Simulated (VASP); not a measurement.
# HfSn2 (Fm-3m) in VASP: single point with PBEsol

Aim: the single point of HfSn2 with PBEsol.

Everything below comes from runs of VASP 6.6.1. Logs are shortened: lines on timing, memory, paths and dates and some standing lists are left out, and cuts for length are marked.

## 1. The cell of the first run

Symmetry: Fm-3m, No. 225, cubic system. Conventional cell: a = 6.855 Å, b = 6.855 Å, c = 6.855 Å, α = 90.00°, β = 90.00°, γ = 90.00°. Sn (site symmetry -43m) has 4 Hf at 2.97 Å and 6 Sn at 3.43 Å within 3.9 Å. Within 3.9 Å of Hf (site symmetry m-3m) lie 8 Sn at 2.97 Å.

## 2. Single point, PBEsol (Ir replaced by Hf, lengths x 1.049, strained)

INCAR

```
SYSTEM = HfSn2
PREC     = Accurate       ! precision mode
ENCUT    = 520            ! plane-wave cutoff, eV
EDIFF    = 1E-7           ! SCF threshold, eV
ISMEAR   = 0              ! smearing method
SIGMA    = 0.1            ! smearing width, eV
LREAL    = .False.        ! projectors in reciprocal space
LASPH    = .True.         ! aspherical terms in the spheres
NELM     = 100            ! most SCF steps
ALGO     = Normal         ! electronic algorithm
ISIF     = 2              ! what is computed and relaxed
LWAVE    = .False.        ! write WAVECAR
LCHARG   = .True.         ! write CHGCAR
GGA      = PS             ! functional
LELF     = .True.         ! ELF
LVHAR    = .True.       
NBANDS   = 26             ! bands
```

KPOINTS

```
regular mesh
0
Gamma
  10 10 10
  0 0 0
```

POSCAR

```
HfSn2
1.0
    0.0000000000      3.4274088972      3.4274088972
    3.4274088972      0.0000000000      3.4274088972
    3.4274088972      3.4274088972      0.0000000000
Sn Hf
2 1
Direct
    0.2500000000      0.2500000000      0.2500000000
    0.7500000000      0.7500000000      0.7500000000
    0.0000000000      0.0000000000      0.0000000000
```

Potentials or basis: VASP PAW PBE potentials, release 64 (Sn_d, Hf_pv).

Run with:

```console
$ cat potpaw_PBE.64/Sn_d/POTCAR potpaw_PBE.64/Hf_pv/POTCAR > POTCAR
$ mpirun -np 1 vasp_std > vasp.out
```

OUTCAR:

```text
SYSTEM = HfSn2
   PREC = Accurate
   ENCUT = 520
   EDIFF = 1E-7
   ISMEAR = 0
   LREAL = .False.
   LASPH = .True.
   NELM = 100
   ISIF = 2
   GGA = PS

 ion  position               nearest neighbor table
   1  0.250  0.250  0.250-   3 2.97   3 2.97   3 2.97   3 2.97   2 3.43   2 3.43   2 3.43   2 3.43
                             2 3.43   2 3.43
   2  0.750  0.750  0.750-   3 2.97   3 2.97   3 2.97   3 2.97   1 3.43   1 3.43   1 3.43   1 3.43
                             1 3.43   1 3.43
   3  0.000  0.000  0.000-   1 2.97   2 2.97   2 2.97   2 2.97   2 2.97   1 2.97   1 2.97   1 2.97

  LATTYP: Found a face centered cubic cell.
 ALAT       =     6.8548177944

  Lattice vectors:

 A1 = (   0.0000000000,   3.4274088972,   3.4274088972)
 A2 = (   3.4274088972,   0.0000000000,   3.4274088972)
 A3 = (   3.4274088972,   3.4274088972,   0.0000000000)

Analysis of symmetry for initial positions (statically):
=====================================================================
 Subroutine PRICEL returns:
 Original cell was already a primitive cell.

 Routine SETGRP: Setting up the symmetry group for a
 face centered cubic supercell.

 Subroutine GETGRP returns: Found 48 space group operations
 (whereof 48 operations were pure point group operations)
 out of a pool of 48 trial point group operations.

The static configuration has the point symmetry O_h .

Analysis of symmetry for dynamics (positions and initial velocities):
=====================================================================
 Subroutine PRICEL returns:
 Original cell was already a primitive cell.

 Routine SETGRP: Setting up the symmetry group for a
 face centered cubic supercell.

 Subroutine GETGRP returns: Found 48 space group operations
 (whereof 48 operations were pure point group operations)
 out of a pool of 48 trial point group operations.

The dynamic configuration has the point symmetry O_h .

 Subroutine INISYM returns: Found 48 space group operations
 (whereof 48 operations are pure point group operations),
 and found     1 'primitive' translations

----------------------------------------------------------------------------------------

                                     Primitive cell

  volume of cell :      80.5244

  direct lattice vectors                    reciprocal lattice vectors
[... 81 lines left out ...]
   ISTART =      0    job   : 0-new  1-cont  2-samecut
   ICHARG =      2    charge: 1-file 2-atom 10-const
   ISPIN  =      1    spin polarized calculation?
   LNONCOLLINEAR =      F non collinear calculations
   LSORBIT =      F    spin-orbit coupling
   LASPH  =      T    aspherical Exc in radial PAW
   ENCUT  =  520.0 eV  38.22 Ry    6.18 a.u.   9.01  9.01  9.01*2*pi/ulx,y,z
   NELM   =    100;   NELMIN=  2; NELMDL= -5     # of ELM steps
   EDIFF  = 0.1E-06   stopping-criterion for ELM
   LREAL  =      F    real-space projection
   EDIFFG = 0.1E-05   stopping-criterion for IOM
   NSW    =      0    number of steps for IOM
   IBRION =     -1    ionic relax: 0-MD 1-quasi-New 2-CG
   NFREE  =      0    steps in history (QN), initial steepest desc. (CG)
   ISIF   =      2    stress and relaxation
   ISYM   =      2    0-nonsym 1-usesym 2-fastsym
   POTIM  = 0.5000    time-step for ionic-motion
   TEBEG  =    0.0;   TEEND  =   0.0 temperature during run
   PSTRESS=    0.0 pullay stress
   NELECT =      38.0000    total number of electrons
   NUPDOWN=      -1.0000    fix difference up-down
   EMIN   =  10.00;   EMAX   =-10.00  energy-range for DOS
   EFERMI =   0.00;   METHOD = LEGACY
   ISMEAR =     0;   SIGMA  =   0.10  broadening in eV -4-tet -1-fermi 0-gaus
   EFERMI_NEDOS =   21; number of points for ismear=-14 and -15
   IALGO  =     38    algorithm
   IMIX   =      4    mixing-type and parameters
     AMIX     =   0.40;   BMIX     =  1.00
     AMIX_MAG =   1.60;   BMIX_MAG =  1.00
  volume/ion in A,a.u.               =      26.84       181.14
  Fermi-wavevector in a.u.,A,eV,Ry     =   1.274559  2.408568 22.102690  1.624502
  Thomas-Fermi vector in A             =   2.407321
   LORBIT       =      0    0 simple, 1 ext, 2 COOP (PROOUT), +10 PAW based schemes
   GGA     = PS    functional components
   LHFCALC =     F    Hartree Fock is set to
   AEXX    =    0.0000 exact exchange contribution
   IVDW    =     0    specifies the selected vdW correction
   LEPSILON=     F    determine dielectric tensor
   LRPA    =     F    only Hartree local field effects (RPA)
 non-spin polarized calculation
 Gauss-broadening in eV      SIGMA  =   0.10
  energy-cutoff  :      520.00
  volume of cell :       80.52
 maximum number of plane-waves:      2200
   NGX = 17   NGY = 17   NGZ = 17

 number of electron      37.9999985 magnetization

 Free energy of the ion-electron system (eV)
  ---------------------------------------------------
  ext. energy  EPLUGINS =         0.00000000
  ---------------------------------------------------
  free energy    TOTEN  =       -18.56717218 eV

  energy without entropy =      -18.55197503  energy(sigma->0) =      -18.55957360

 E-fermi :   6.5135     XC(G=0): -10.3653

 val. band max:        6.4868231624   @ k =   0.5000   0.2000   0.0000
 cond. band min:       6.5160330248   @ k =   0.5000   0.3000   0.0000
 fundamental gap:      0.0292098624
 Fermi energy:         6.5134511789

 k-point     1 :       0.0000    0.0000    0.0000
  band No.  band energies     occupation
      1     -24.8330      2.00000
      2     -24.8330      2.00000
      3     -24.8330      2.00000
      4     -14.7341      2.00000
      5     -14.7341      2.00000
      6     -14.6821      2.00000
[... 685 lines left out ...]
     25      12.2042      0.00000
     26      12.2284      0.00000

 [... further k-points ...]
[... 5 lines left out ...]
  --------------------------------------------------------------------------------------
  -------------------------------------------------------------------------------------
  Total       -0.1095443     -0.1095443     -0.1095443      0.0000000     -0.0000000     -0.0000000
  in kB       -2.1795799     -2.1795799     -2.1795799      0.0000000     -0.0000000     -0.0000000
  external PRESSURE =      -2.1795799 kB  Pullay stress =       0.0000000 kB

 VOLUME and BASIS-vectors are now :
 -----------------------------------------------------------------------------
  energy-cutoff  :      520.00
  volume of cell :       80.52
      direct lattice vectors                 reciprocal lattice vectors
     0.000000000  3.427408897  3.427408897    -0.145882798  0.145882798  0.145882798
     3.427408897  0.000000000  3.427408897     0.145882798 -0.145882798  0.145882798
     3.427408897  3.427408897  0.000000000     0.145882798  0.145882798 -0.145882798

 POSITION                                       TOTAL-FORCE (eV/Angst)
 -----------------------------------------------------------------------------------
      1.71370      1.71370      1.71370        -0.000000      0.000000      0.000000
      5.14111      5.14111      5.14111         0.000000     -0.000000     -0.000000
      0.00000      0.00000      0.00000         0.000000      0.000000      0.000000
 -----------------------------------------------------------------------------------
    total drift:                                0.000000      0.000000      0.000000

  FREE ENERGIE OF THE ION-ELECTRON SYSTEM (eV)
  ---------------------------------------------------
  free  energy   TOTEN  =       -18.5671721785 eV

  energy  without entropy=      -18.5519750252  energy(sigma->0) =      -18.55957360
```

stdout:

```text
POSCAR found type information on POSCAR SnHf
 POSCAR found :  2 types and       3 ions
 scaLAPACK will be used
 -----------------------------------------------------------------------------
|                                                                             |
|                                                                             |
|     You enforced a specific xc type in the INCAR file but a different       |
|     I HOPE YOU KNOW WHAT YOU ARE DOING!                                     |
|                                                                             |
 -----------------------------------------------------------------------------

 LDA part: xc-table for (Slater+PW92), standard interpolation
 POSCAR, INCAR and KPOINTS ok, starting setup
 FFT: planning ... GRIDC
 FFT: planning ... GRID_SOFT
 FFT: planning ... GRID
 WAVECAR not read
 entering main loop
```

It took 66 s on 1 thread of Intel Xeon Platinum 8124M at 3.00GHz (Skylake/Cascade Lake), shared host; peak memory 0.26 GiB.

Results:

```
Free energy            : -18.5672 eV
Pressure               : -0.2 GPa
Band gap on the k mesh : zero (bands 19 and 20 overlap by 0.83 eV)
```

Caveat: the cell differs from its parent crystal (Ir replaced by Hf, lengths x 1.049, strained); the PAW data sets were made with another functional, which shifts forces and pressure a little; spin-orbit coupling is left out, which moves the levels of the heavy elements.
